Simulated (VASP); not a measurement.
# LiSi11HN16 (a cell with a defect) in VASP: notebook, part 2 of 3

VASP 6.6.1. Earlier steps stand in the parts before.

## 3. Single point, PBE

Contents of INCAR:

```
  ALGO = Normal
  EDIFF = 1E-6
  ENCUT = 650
  GGA = PE
  GGA_COMPAT = False
  ISIF = 2
  ISMEAR = 0
  LASPH = True
  LCHARG = True
  LELF = True
  LREAL = False
  LVHAR = True
  LWAVE = False
  NBANDS = 84
  NELM = 120
  PREC = Accurate
  SIGMA = 0.01
```

Contents of KPOINTS:

```
Automatic mesh
0
Gamma
  1 1 1
  0.25 0.25 0.25
```

Contents of POSCAR:

```
LiSi11HN16
1.0
    7.6633883346      0.0000000000      0.0000000000
   -3.8316941673      6.6366889768      0.0000000000
    0.0000000000      0.0000000000      5.8522779955
Si N Li H
11 16 1 1
Direct
    0.2329285843      0.8274583065      0.3723368811
    0.3998936960      0.2255297232      0.1198095031
    0.8261709969      0.5931393707      0.1229358621
    0.1793641052      0.4095318647      0.3584699164
    0.5990260669      0.7697629265      0.3680883615
    0.7709144654      0.1759454354      0.1196581161
    0.2334059699      0.8255000009      0.8742104524
    0.8372078206      0.6032299170      0.6225791629
    0.1811700038      0.4029196057      0.8699897318
    0.5996706709      0.7701165826      0.8700827544
    0.7817580935      0.1723996824      0.6178753690
    0.3391669395      0.6719480064      0.3617847517
    0.6644039659      0.3312039963      0.1225435287
    0.9712677648      0.6683991503      0.3694322339
    0.3028370189      0.9681148727      0.1232789381
    0.6773846166      0.7053043545      0.1196147403
    0.3365430964      0.3185646388      0.3460876306
    0.0278855589      0.3418718228      0.1133304944
    0.7088915436      0.0316591613      0.3681241035
    0.3382771068      0.6665041204      0.8740004214
    0.6980063501      0.3430554137      0.6400407935
    0.9722933991      0.6753627926      0.8774536849
    0.3015667716      0.9535369718      0.6241319154
    0.6761985534      0.7038937844      0.6195446439
    0.3325159058      0.3022688729      0.8814107218
    0.0448878434      0.3261968494      0.6139019868
    0.7066808828      0.0311700072      0.8692410415
    0.4165836353      0.2398503506      0.6034506639
    0.6473488841      0.3218447475      0.8077427243
```

Potentials or basis: VASP PAW PBE potentials, release 64 (Si, N, Li_sv, H).

Command:

```console
$ cat potpaw_PBE.64/Si/POTCAR potpaw_PBE.64/N/POTCAR potpaw_PBE.64/Li_sv/POTCAR potpaw_PBE.64/H/POTCAR > POTCAR
$ mpirun -np 1 vasp_std > vasp.out
```

OUTCAR:

```text
EDIFF = 1E-6
   ENCUT = 650
   GGA = PE
   ISIF = 2
   ISMEAR = 0
   LASPH = True
   LREAL = False
   NELM = 120
   PREC = Accurate

 ion  position               nearest neighbor table
   1  0.233  0.827  0.372-  23 1.70  15 1.73  12 1.75  14 1.75   7 2.92   7 2.94   8 3.01   4 3.02
                             2 3.04   5 3.05   3 3.08
   2  0.400  0.226  0.120-  17 1.69  25 1.69  15 1.73  13 1.77  28 2.83   9 3.01   4 3.03   7 3.03
                             1 3.04   6 3.05   3 3.07
   3  0.826  0.593  0.123-  14 1.73  22 1.73  16 1.74  13 1.75   8 2.93   8 2.93   6 3.01   5 3.05
                            10 3.07   2 3.07   7 3.08   1 3.08
   4  0.179  0.410  0.358-  17 1.67  26 1.75  18 1.75  12 1.76   9 2.86   9 2.99   5 3.01   1 3.02
                             2 3.03   6 3.06  11 3.06
   5  0.599  0.770  0.368-  16 1.74  12 1.74  19 1.75  24 1.75  10 2.91  10 2.94   4 3.01   3 3.05
                            11 3.05   1 3.05   6 3.07   8 3.08
   6  0.771  0.176  0.120-  18 1.73  19 1.74  13 1.75  27 1.75  11 2.92  11 2.94   3 3.01   2 3.05
                             4 3.06   5 3.07  10 3.07   9 3.09
   7  0.233  0.826  0.874-  23 1.69  15 1.74  22 1.74  20 1.76   1 2.92   1 2.94   8 3.02   2 3.03
                            10 3.04   9 3.06   3 3.08
   8  0.837  0.603  0.623-  14 1.73  21 1.73  22 1.74  24 1.75   3 2.93   3 2.93   1 3.01   7 3.02
                            10 3.06   5 3.08  11 3.11
   9  0.181  0.403  0.870-  25 1.68  26 1.75  18 1.75  20 1.76   4 2.86   4 2.99   2 3.01  10 3.03
                            11 3.04   7 3.06   6 3.09
  10  0.600  0.770  0.870-  16 1.74  27 1.74  24 1.75  20 1.75   5 2.91   5 2.94   9 3.03   7 3.04
                            11 3.05   8 3.06   3 3.07   6 3.07
  11  0.782  0.172  0.618-  21 1.73  19 1.73  27 1.74  26 1.75   6 2.92   6 2.94   9 3.04   5 3.05
                            10 3.05   4 3.06   8 3.11
  12  0.339  0.672  0.362-   5 1.74   1 1.75   4 1.76
  13  0.664  0.331  0.123-   6 1.75   3 1.75   2 1.77
  14  0.971  0.668  0.369-   8 1.73   3 1.73   1 1.75
  15  0.303  0.968  0.123-   2 1.73   1 1.73   7 1.74
  16  0.677  0.705  0.120-   5 1.74   3 1.74  10 1.74
  17  0.337  0.319  0.346-   4 1.67   2 1.69  28 1.84
  18  0.028  0.342  0.113-   6 1.73   4 1.75   9 1.75
  19  0.709  0.032  0.368-  11 1.73   6 1.74   5 1.75
  20  0.338  0.667  0.874-  10 1.75   9 1.76   7 1.76
  21  0.698  0.343  0.640-  29 1.04  11 1.73   8 1.73  28 1.90
  22  0.972  0.675  0.877-   3 1.73   7 1.74   8 1.74
  23  0.302  0.954  0.624-   7 1.69   1 1.70  28 1.92
  24  0.676  0.704  0.620-  10 1.75   5 1.75   8 1.75
  25  0.333  0.302  0.881-   9 1.68   2 1.69  28 1.90
  26  0.045  0.326  0.614-   4 1.75   9 1.75  11 1.75
  27  0.707  0.031  0.869-  10 1.74  11 1.74   6 1.75
  28  0.417  0.240  0.603-  17 1.84  25 1.90  21 1.90  23 1.92   2 2.83
  29  0.647  0.322  0.808-  21 1.04

  LATTYP: Found a hexagonal cell.
 ALAT       =     7.6633883346
 C/A-ratio  =     0.7636671587

  Lattice vectors:

 A1 = (   7.6633883346,   0.0000000000,   0.0000000000)
 A2 = (  -3.8316941673,   6.6366889768,   0.0000000000)
 A3 = (   0.0000000000,   0.0000000000,   5.8522779955)

Analysis of symmetry for initial positions (statically):
=====================================================================
 Subroutine PRICEL returns:
 Original cell was already a primitive cell.

 Routine SETGRP: Setting up the symmetry group for a
 hexagonal supercell.

 Subroutine GETGRP returns: Found  1 space group operations
 (whereof  1 operations were pure point group operations)
 out of a pool of 24 trial point group operations.

The static configuration has the point symmetry C_1 .

Analysis of symmetry for dynamics (positions and initial velocities):
[... 131 lines left out ...]
   dimension x,y,z NGX =    64 NGY =   64 NGZ =   50
   dimension x,y,z NGXF=   128 NGYF=  128 NGZF=  100
   ions per type =              11  16   1   1
   NGX,Y,Z   is equivalent  to a cutoff of  13.88, 13.88, 14.20 a.u.
   NGXF,Y,Z  is equivalent  to a cutoff of  27.77, 27.77, 28.41 a.u.
 SYSTEM =  unknown system
   PREC   = accura    normal or accurate (medium, high low for compatibility)
   ISTART =      0    job   : 0-new  1-cont  2-samecut
   ICHARG =      2    charge: 1-file 2-atom 10-const
   ISPIN  =      1    spin polarized calculation?
   LNONCOLLINEAR =      F non collinear calculations
   LSORBIT =      F    spin-orbit coupling
   LASPH  =      T    aspherical Exc in radial PAW
   ENCUT  =  650.0 eV  47.77 Ry    6.91 a.u.  15.93 15.93 12.17*2*pi/ulx,y,z
   NELM   =    120;   NELMIN=  2; NELMDL= -5     # of ELM steps
   EDIFF  = 0.1E-05   stopping-criterion for ELM
   LREAL  =      F    real-space projection
   EDIFFG = 0.1E-04   stopping-criterion for IOM
   NSW    =      0    number of steps for IOM
   IBRION =     -1    ionic relax: 0-MD 1-quasi-New 2-CG
   NFREE  =      0    steps in history (QN), initial steepest desc. (CG)
   ISIF   =      2    stress and relaxation
   ISYM   =      2    0-nonsym 1-usesym 2-fastsym
   POTIM  = 0.5000    time-step for ionic-motion
   TEBEG  =    0.0;   TEEND  =   0.0 temperature during run
   PSTRESS=    0.0 pullay stress
   NELECT =     128.0000    total number of electrons
   NUPDOWN=      -1.0000    fix difference up-down
   EMIN   =  10.00;   EMAX   =-10.00  energy-range for DOS
   EFERMI =   0.00;   METHOD = LEGACY
   ISMEAR =     0;   SIGMA  =   0.01  broadening in eV -4-tet -1-fermi 0-gaus
   EFERMI_NEDOS =   21; number of points for ismear=-14 and -15
   IALGO  =     38    algorithm
   IMIX   =      4    mixing-type and parameters
     AMIX     =   0.40;   BMIX     =  1.00
     AMIX_MAG =   1.60;   BMIX_MAG =  1.00
  volume/ion in A,a.u.               =      10.26        69.26
  Fermi-wavevector in a.u.,A,eV,Ry     =   1.235698  2.335131 20.775416  1.526950
  Thomas-Fermi vector in A             =   2.370337
   LORBIT       =      0    0 simple, 1 ext, 2 COOP (PROOUT), +10 PAW based schemes
   GGA     = PE    functional components
   LHFCALC =     F    Hartree Fock is set to
   AEXX    =    0.0000 exact exchange contribution
   IVDW    =     0    specifies the selected vdW correction
   LEPSILON=     F    determine dielectric tensor
   LRPA    =     F    only Hartree local field effects (RPA)
 non-spin polarized calculation
 Gauss-broadening in eV      SIGMA  =   0.01
  energy-cutoff  :      650.00
  volume of cell :      297.64
 maximum number of plane-waves:     11209
   NGX = 31   NGY = 31   NGZ = 25

 number of electron     128.0000003 magnetization

 Free energy of the ion-electron system (eV)
  ---------------------------------------------------
  ext. energy  EPLUGINS =         0.00000000
  ---------------------------------------------------
  free energy    TOTEN  =      -223.57747152 eV

  energy without entropy =     -223.57722997  energy(sigma->0) =     -223.57735074

 E-fermi :   5.5784     XC(G=0): -10.6079

 val. band max:        5.5641222858   @ k =   0.2500   0.5000   0.2500
 cond. band min:       5.5927737417   @ k =   0.2500   0.5000   0.2500
 fundamental gap:      0.0286514560
 Fermi energy:         5.5784480137

 k-point     1 :       0.2500    0.2500    0.2500
  band No.  band energies     occupation
      1     -36.3054      2.00000
      2     -11.6146      2.00000
      3     -11.1692      2.00000
      4     -10.6984      2.00000
      5     -10.3771      2.00000
      6     -10.1188      2.00000
[... 463 lines left out ...]
     75      12.4787      0.00000
     76      12.5896      0.00000
 [bands above 76 left out]

------------------------ aborting loop because EDIFF is reached ----------------------------------------

  FORCE on cell =-STRESS in cart. coord.  units (eV):
  Direction    XX          YY          ZZ          XY          YZ          ZX
  --------------------------------------------------------------------------------------
  -------------------------------------------------------------------------------------
  Total       12.1297595      8.2258282      8.8216633      0.5053826     -0.2618497     -0.2301028
  in kB       65.2928348     44.2785073     47.4858062      2.7204053     -1.4095009     -1.2386120
  external PRESSURE =      52.3523828 kB  Pullay stress =       0.0000000 kB

 VOLUME and BASIS-vectors are now :
 -----------------------------------------------------------------------------
  energy-cutoff  :      650.00
  volume of cell :      297.64
      direct lattice vectors                 reciprocal lattice vectors
     7.663388335  0.000000000  0.000000000     0.130490581  0.075338772  0.000000000
    -3.831694167  6.636688977  0.000000000     0.000000000  0.150677545  0.000000000
     0.000000000  0.000000000  5.852277995     0.000000000  0.000000000  0.170873633

 POSITION                                       TOTAL-FORCE (eV/Angst)
 -----------------------------------------------------------------------------------
     -1.38554      5.49158      2.17902         0.116718     -0.012185      0.176920
      2.20038      1.49677      0.70116        -0.326314      0.089830      0.099049
      4.05854      3.93648      0.71945        -0.028787      0.103194      0.042677
     -0.19466      2.71794      2.09787         0.121169      0.235187     -0.015430
      1.64107      5.10868      2.15416        -0.062355     -0.223353      0.073361
      5.23365      1.16770      0.70027         0.173558      0.041329     -0.098307
[... 21 lines left out ...]
      2.27341      1.59181      3.53156        -0.101308     -0.050261      0.108187
      3.72768      2.13598      4.72713        -0.092318     -0.021386     -0.011577
 -----------------------------------------------------------------------------------
    total drift:                               -0.001036      0.000051     -0.000245

  FREE ENERGIE OF THE ION-ELECTRON SYSTEM (eV)
  ---------------------------------------------------
  free  energy   TOTEN  =      -223.5774715207 eV

  energy  without entropy=     -223.5772299654  energy(sigma->0) =     -223.57735074
```

Run time: 8.7 min. Hardware: 1 thread of Intel Xeon 8481C, shared host; peak memory 0.58 GiB.

What came out:

| Property | Result |
| --- | --- |
| Free energy | -223.5775 eV |
| Pressure | 5.2 GPa |
| Largest force | 0.406 eV/Å |
| Band gap on the k mesh | 0.03 eV |

Forces on the atoms (eV/Å):
```
Si   0.117 -0.012  0.177
Si  -0.326  0.090  0.099
Si  -0.029  0.103  0.043
Si   0.121  0.235 -0.015
Si  -0.062 -0.223  0.073
Si   0.174  0.041 -0.098
Si   0.040 -0.026 -0.137
Si  -0.038  0.117 -0.065
Si   0.163  0.143 -0.018
Si  -0.080 -0.205  0.003
Si   0.148  0.054  0.019
N   -0.066 -0.153  0.030
N    0.045  0.024 -0.070
N    0.029  0.021  0.010
N    0.035 -0.096  0.015
N    0.037 -0.003  0.018
N    0.246 -0.225 -0.231
N   -0.204 -0.140  0.116
N   -0.054  0.152  0.000
N    0.006 -0.064  0.099
N    0.100  0.067 -0.056
N    0.022  0.006 -0.077
N   -0.059  0.009 -0.149
N    0.054  0.017  0.001
N   -0.034  0.123  0.060
N   -0.185 -0.154  0.036
N   -0.005  0.169  0.021
Li  -0.101 -0.050  0.108
H   -0.092 -0.021 -0.012
```

Levels at points of the mesh, in eV from the valence-band top:
```
           k point  band 61  band 62  band 63  band 64  band 65  band 66  band 67  band 68
(0.25, 0.25, 0.25)    -0.40    -0.30    -0.21    -0.06     0.26     5.48     5.73     5.90
```

(Continued in part 3 of 3.)
